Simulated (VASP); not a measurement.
# K2TeBr6 (Fm-3m) in VASP: single point with r2SCAN

Aim: the single point of K2TeBr6 with r2SCAN.

Program: VASP 6.6.1. These are calculated values, not measurements. Logs are shortened: lines on timing, memory, paths and dates and some standing lists are left out, and cuts for length are marked.

## Step 1: The cell of the first run

Symmetry: Fm-3m, No. 225, cubic system. Conventional cell: a = 10.824 Å, b = 10.824 Å, c = 10.824 Å, α = 90.00°, β = 90.00°, γ = 90.00°. Within 3.5 Å of Br (site symmetry 4mm) lie 1 Te at 2.69 Å. Within 3.5 Å of Te (site symmetry m-3m) lie 6 Br at 2.69 Å. Within 5.0 Å of K (site symmetry -43m) lie 12 Br at 3.83 Å and 4 Te at 4.69 Å.

## Step 2: Single point, r2SCAN

Contents of POSCAR:

```
K2TeBr6
1.0
    0.0000000000      5.4118660000      5.4118660000
    5.4118660000      0.0000000000      5.4118660000
    5.4118660000      5.4118660000      0.0000000000
Br Te K
6 1 2
Direct
    0.7518000000      0.2482000000      0.2482000000
    0.2482000000      0.7518000000      0.2482000000
    0.2482000000      0.7518000000      0.7518000000
    0.7518000000      0.2482000000      0.7518000000
    0.2482000000      0.2482000000      0.7518000000
    0.7518000000      0.7518000000      0.2482000000
    0.0000000000      0.0000000000      0.0000000000
    0.2500000000      0.2500000000      0.2500000000
    0.7500000000      0.7500000000      0.7500000000
```

Contents of INCAR.step1:

```
PREC     = Accurate       # precision mode
ENCUT    = 520            # plane-wave cutoff, eV
ISMEAR   = 0              # smearing method
SIGMA    = 0.0218         # smearing width, eV
LREAL    = F              # projectors in reciprocal space
LASPH    = T              # aspherical terms in the spheres
NELM     = 100            # most SCF steps
NBANDS   = 43             # bands
GGA      = PE             # functional
ALGO     = Normal         # electronic algorithm
EDIFF    = 1E-4           # SCF threshold, eV
LWAVE    = T              # write WAVECAR
LCHARG   = F              # write CHGCAR
```

Contents of INCAR.step2:

```
PREC     = Accurate       # precision mode
ENCUT    = 520            # plane-wave cutoff, eV
EDIFF    = 1E-6           # SCF threshold, eV
ISMEAR   = 0              # smearing method
SIGMA    = 0.0218         # smearing width, eV
LREAL    = F              # projectors in reciprocal space
LASPH    = T              # aspherical terms in the spheres
NELM     = 100            # most SCF steps
ALGO     = Normal         # electronic algorithm
ISIF     = 2              # what is computed and relaxed
LWAVE    = F              # write WAVECAR
LCHARG   = T              # write CHGCAR
METAGGA  = R2SCAN         # meta-GGA
LMIXTAU  = T            
LELF     = T              # ELF
LVHAR    = T            
NBANDS   = 43             # bands
ISTART   = 1
```

Contents of KPOINTS:

```
regular mesh
0
Gamma
  4 4 4
```

Potentials or basis: VASP PAW PBE potentials, release 64 (Br, Te, K_sv).

On the command line:

```console
$ cat potpaw_PBE.64/Br/POTCAR potpaw_PBE.64/Te/POTCAR potpaw_PBE.64/K_sv/POTCAR > POTCAR
$ cp INCAR.step1 INCAR
$ mpirun -np 1 vasp_std > vasp.out
$ cp INCAR.step2 INCAR
$ mpirun -np 1 vasp_std > vasp.out
```

OUTCAR:

```text
PREC = Accurate
   ENCUT = 520
   EDIFF = 1E-6
   ISMEAR = 0
   LREAL = F
   LASPH = T
   NELM = 100
   ISIF = 2
   METAGGA = R2SCAN
   ISTART = 1

 ion  position               nearest neighbor table
   1  0.752  0.248  0.248-   7 2.69
   2  0.248  0.752  0.248-   7 2.69
   3  0.248  0.752  0.752-   7 2.69
   4  0.752  0.248  0.752-   7 2.69
   5  0.248  0.248  0.752-   7 2.69
   6  0.752  0.752  0.248-   7 2.69
   7  0.000  0.000  0.000-   1 2.69   2 2.69   3 2.69   4 2.69   5 2.69   6 2.69
   8  0.250  0.250  0.250-
   9  0.750  0.750  0.750-

  LATTYP: Found a face centered cubic cell.
 ALAT       =    10.8237320000

  Lattice vectors:

 A1 = (   0.0000000000,   5.4118660000,   5.4118660000)
 A2 = (   5.4118660000,   0.0000000000,   5.4118660000)
 A3 = (   5.4118660000,   5.4118660000,   0.0000000000)

Analysis of symmetry for initial positions (statically):
=====================================================================
 Subroutine PRICEL returns:
 Original cell was already a primitive cell.

 Routine SETGRP: Setting up the symmetry group for a
 face centered cubic supercell.

 Subroutine GETGRP returns: Found 48 space group operations
 (whereof 48 operations were pure point group operations)
 out of a pool of 48 trial point group operations.

The static configuration has the point symmetry O_h .

Analysis of symmetry for dynamics (positions and initial velocities):
=====================================================================
 Subroutine PRICEL returns:
 Original cell was already a primitive cell.

 Routine SETGRP: Setting up the symmetry group for a
 face centered cubic supercell.

 Subroutine GETGRP returns: Found 48 space group operations
 (whereof 48 operations were pure point group operations)
 out of a pool of 48 trial point group operations.

The dynamic configuration has the point symmetry O_h .

 Subroutine INISYM returns: Found 48 space group operations
 (whereof 48 operations are pure point group operations),
 and found     1 'primitive' translations

----------------------------------------------------------------------------------------

                                     Primitive cell

  volume of cell :     317.0086

  direct lattice vectors                    reciprocal lattice vectors
     0.000000000  5.411866000  5.411866000    -0.092389575  0.092389575  0.092389575
     5.411866000  0.000000000  5.411866000     0.092389575 -0.092389575  0.092389575
     5.411866000  5.411866000  0.000000000     0.092389575  0.092389575 -0.092389575

  length of vectors
     7.653534295  7.653534295  7.653534295     0.160023438  0.160023438  0.160023438

  position of ions in fractional coordinates (direct lattice)
     0.751800000  0.248200000  0.248200000
     0.248200000  0.751800000  0.248200000
     0.248200000  0.751800000  0.751800000
     0.751800000  0.248200000  0.751800000
     0.248200000  0.248200000  0.751800000
     0.751800000  0.751800000  0.248200000
     0.000000000  0.000000000  0.000000000
     0.250000000  0.250000000  0.250000000
     0.750000000  0.750000000  0.750000000

  ion indices of the primitive-cell ions
   primitive index   ion index
                 1           1
                 2           2
                 3           3
                 4           4
                 5           5
                 6           6
                 7           7
                 8           8
                 9           9

----------------------------------------------------------------------------------------

 KPOINTS: regular mesh

Automatic generation of k-mesh.
 Grid dimensions read from file:
 generate k-points for:    4    4    4

 Generating k-lattice:

  Cartesian coordinates                     Fractional coordinates (reciprocal lattice)
    -0.023097394  0.023097394  0.023097394     0.250000000  0.000000000  0.000000000
     0.023097394 -0.023097394  0.023097394     0.000000000  0.250000000  0.000000000
     0.023097394  0.023097394 -0.023097394     0.000000000  0.000000000  0.250000000

  Length of vectors
     0.040005860  0.040005860  0.040005860

  Shift w.r.t. Gamma in fractional coordinates (k-lattice)
     0.000000000  0.000000000  0.000000000

 Subroutine IBZKPT returns following result:
 ===========================================

 Found      8 irreducible k-points:

 Following reciprocal coordinates:
            Coordinates               Weight
  0.000000  0.000000  0.000000      1.000000
  0.250000  0.000000  0.000000      8.000000
  0.500000  0.000000  0.000000      4.000000
  0.250000  0.250000  0.000000      6.000000
  0.500000  0.250000  0.000000     24.000000
 -0.250000  0.250000  0.000000     12.000000
  0.500000  0.500000  0.000000      3.000000
 -0.250000  0.500000  0.250000      6.000000
   k-points           NKPTS =      8   k-points in BZ     NKDIM =      8   number of bands    NBANDS=     43
   number of dos      NEDOS =    301   number of ions     NIONS =      9
   total plane-waves  NPLWV = 216000
   dimension x,y,z NGX =    60 NGY =   60 NGZ =   60
   dimension x,y,z NGXF=   120 NGYF=  120 NGZF=  120
   ions per type =               6   1   2
   NGX,Y,Z   is equivalent  to a cutoff of  13.03, 13.03, 13.03 a.u.
   NGXF,Y,Z  is equivalent  to a cutoff of  26.07, 26.07, 26.07 a.u.
 SYSTEM =  unknown system
   PREC   = accura    normal or accurate (medium, high low for compatibility)
   ISTART =      1    job   : 0-new  1-cont  2-samecut
   ICHARG =      0    charge: 1-file 2-atom 10-const
   ISPIN  =      1    spin polarized calculation?
   LNONCOLLINEAR =      F non collinear calculations
   LSORBIT =      F    spin-orbit coupling
   LASPH  =      T    aspherical Exc in radial PAW
   ENCUT  =  520.0 eV  38.22 Ry    6.18 a.u.  14.23 14.23 14.23*2*pi/ulx,y,z
   NELM   =    100;   NELMIN=  2; NELMDL=  0     # of ELM steps
   EDIFF  = 0.1E-05   stopping-criterion for ELM
   LREAL  =      F    real-space projection
   EDIFFG = 0.1E-04   stopping-criterion for IOM
   NSW    =      0    number of steps for IOM
   IBRION =     -1    ionic relax: 0-MD 1-quasi-New 2-CG
   NFREE  =      0    steps in history (QN), initial steepest desc. (CG)
   ISIF   =      2    stress and relaxation
   ISYM   =      2    0-nonsym 1-usesym 2-fastsym
   POTIM  = 0.5000    time-step for ionic-motion
   TEBEG  =    0.0;   TEEND  =   0.0 temperature during run
   PSTRESS=    0.0 pullay stress
   NELECT =      66.0000    total number of electrons
   NUPDOWN=      -1.0000    fix difference up-down
   EMIN   =  10.00;   EMAX   =-10.00  energy-range for DOS
   EFERMI =   0.00;   METHOD = LEGACY
   ISMEAR =     0;   SIGMA  =   0.02  broadening in eV -4-tet -1-fermi 0-gaus
   EFERMI_NEDOS =   21; number of points for ismear=-14 and -15
   IALGO  =     38    algorithm
   IMIX   =      4    mixing-type and parameters
     AMIX     =   0.40;   BMIX     =  1.00
     AMIX_MAG =   1.60;   BMIX_MAG =  1.00
  volume/ion in A,a.u.               =      35.22       237.70
  Fermi-wavevector in a.u.,A,eV,Ry     =   0.970285  1.833572 12.809233  0.941452
  Thomas-Fermi vector in A             =   2.100407
   LORBIT       =      0    0 simple, 1 ext, 2 COOP (PROOUT), +10 PAW based schemes
   METAGGA = R2SCAN    functional components
   LHFCALC =     F    Hartree Fock is set to
   AEXX    =    0.0000 exact exchange contribution
   IVDW    =     0    specifies the selected vdW correction
   LEPSILON=     F    determine dielectric tensor
   LRPA    =     F    only Hartree local field effects (RPA)
 non-spin polarized calculation
 Gauss-broadening in eV      SIGMA  =   0.02
  energy-cutoff  :      520.00
  volume of cell :      317.01
 maximum number of plane-waves:      8609
 NGX is ok and might be reduce to    60
   NGX = 29   NGY = 29   NGZ = 29

 number of electron      66.0000003 magnetization

 Free energy of the ion-electron system (eV)
  ---------------------------------------------------
  ext. energy  EPLUGINS =         0.00000000
  ---------------------------------------------------
  free energy    TOTEN  =      -127.24650413 eV

  energy without entropy =     -127.24650413  energy(sigma->0) =     -127.24650413

 E-fermi :   0.0949     XC(G=0):  -8.0625

 val. band max:       -0.0868141873   @ k =  -0.2500   0.5000   0.2500
 cond. band min:       2.1148915914   @ k =   0.5000   0.0000   0.0000
 fundamental gap:      2.2017057786
 Fermi energy:         0.0949114599

 k-point     1 :       0.0000    0.0000    0.0000
  band No.  band energies     occupation
      1     -30.6288      2.00000
      2     -30.6283      2.00000
      3     -15.5702      2.00000
      4     -14.4335      2.00000
      5     -14.4335      2.00000
      6     -14.4335      2.00000
[... 35 lines left out ...]
     42       6.6687      0.00000
     43       6.6687      0.00000

 k-point     2 :       0.2500    0.0000    0.0000
  band No.  band energies     occupation
      1     -30.6287      2.00000
      2     -30.6284      2.00000
      3     -15.5349      2.00000
      4     -14.5131      2.00000
      5     -14.4086      2.00000
      6     -14.4086      2.00000
[... 35 lines left out ...]
     42       7.0694      0.00000
     43       7.0694      0.00000

 k-point     3 :       0.5000    0.0000    0.0000
  band No.  band energies     occupation
      1     -30.6285      2.00000
      2     -30.6285      2.00000
      3     -15.4949      2.00000
      4     -14.5951      2.00000
      5     -14.3749      2.00000
      6     -14.3749      2.00000
[... 183 lines left out ...]
      6     -14.4475      2.00000
[... 35 lines left out ...]
     42       7.6868      0.00000
     43       7.8761      0.00000

 k-point     8 :      -0.2500    0.5000    0.2500
  band No.  band energies     occupation
      1     -30.6285      2.00000
      2     -30.6285      2.00000
      3     -15.4714      2.00000
      4     -14.5114      2.00000
      5     -14.4517      2.00000
      6     -14.4517      2.00000
[... 35 lines left out ...]
     42       7.5868      0.00000
     43       7.6960      0.00000

------------------------ aborting loop because EDIFF is reached ----------------------------------------

  FORCE on cell =-STRESS in cart. coord.  units (eV):
  Direction    XX          YY          ZZ          XY          YZ          ZX
  --------------------------------------------------------------------------------------
  -------------------------------------------------------------------------------------
  Total        0.5834846      0.5834846      0.5834846      0.0000000      0.0000000      0.0000000
  in kB        2.9489598      2.9489598      2.9489598      0.0000000      0.0000000      0.0000000
  external PRESSURE =       2.9489598 kB  Pullay stress =       0.0000000 kB

 VOLUME and BASIS-vectors are now :
 -----------------------------------------------------------------------------
  energy-cutoff  :      520.00
  volume of cell :      317.01
      direct lattice vectors                 reciprocal lattice vectors
     0.000000000  5.411866000  5.411866000    -0.092389575  0.092389575  0.092389575
     5.411866000  0.000000000  5.411866000     0.092389575 -0.092389575  0.092389575
     5.411866000  5.411866000  0.000000000     0.092389575  0.092389575 -0.092389575

 POSITION                                       TOTAL-FORCE (eV/Angst)
 -----------------------------------------------------------------------------------
      2.68645      5.41187      5.41187         0.242766      0.000000      0.000000
      5.41187      2.68645      5.41187        -0.000000      0.242766      0.000000
      8.13728      5.41187      5.41187        -0.242766      0.000000      0.000000
      5.41187      8.13728      5.41187        -0.000000     -0.242766      0.000000
      5.41187      5.41187      2.68645        -0.000000      0.000000      0.242766
      5.41187      5.41187      8.13728        -0.000000      0.000000     -0.242766
      0.00000      0.00000      0.00000        -0.000000      0.000000      0.000000
      2.70593      2.70593      2.70593         0.000000      0.000000      0.000000
      8.11780      8.11780      8.11780        -0.000000      0.000000      0.000000
 -----------------------------------------------------------------------------------
    total drift:                               -0.000000     -0.000000     -0.000000

  FREE ENERGIE OF THE ION-ELECTRON SYSTEM (eV)
  ---------------------------------------------------
  free  energy   TOTEN  =      -127.2465041335 eV

  energy  without entropy=     -127.2465041335  energy(sigma->0) =     -127.24650413
```

It took 19 min on 1 thread of Intel Xeon 8259CL, shared host; peak memory 0.62 GiB.

What came out:

| Quantity | Value |
| --- | --- |
| Free energy | -127.2465 eV |
| Pressure | 0.3 GPa |
| Largest force | 0.243 eV/Å |
| Band gap on the k mesh | 2.20 eV (least direct gap 2.47 eV) |

Forces in eV/Å, atoms in the order of the input:
```
Br   0.243  0.000  0.000
Br   0.000  0.243  0.000
Br  -0.243  0.000  0.000
Br   0.000 -0.243  0.000
Br   0.000  0.000  0.243
Br   0.000  0.000 -0.243
Te   0.000  0.000  0.000
K    0.000  0.000  0.000
K    0.000  0.000  0.000
```

Levels at points of the mesh, in eV from the valence-band top:
| k point | band 31 | band 32 | band 33 | band 34 | band 35 | band 36 |
| --- | --- | --- | --- | --- | --- | --- |
| (0.00, 0.00, 0.00) | -0.62 | -0.62 | -0.62 | 2.76 | 2.76 | 2.76 |
| (0.50, 0.00, 0.00) | -0.97 | -0.95 | -0.27 | 2.20 | 3.46 | 3.46 |
| (0.50, 0.50, 0.00) | -1.31 | -0.63 | 0.00 | 3.08 | 3.08 | 3.31 |

Caveat: the PAW data sets were made with another functional, which shifts forces and pressure a little; spin-orbit coupling is left out, which moves the levels of the heavy elements.
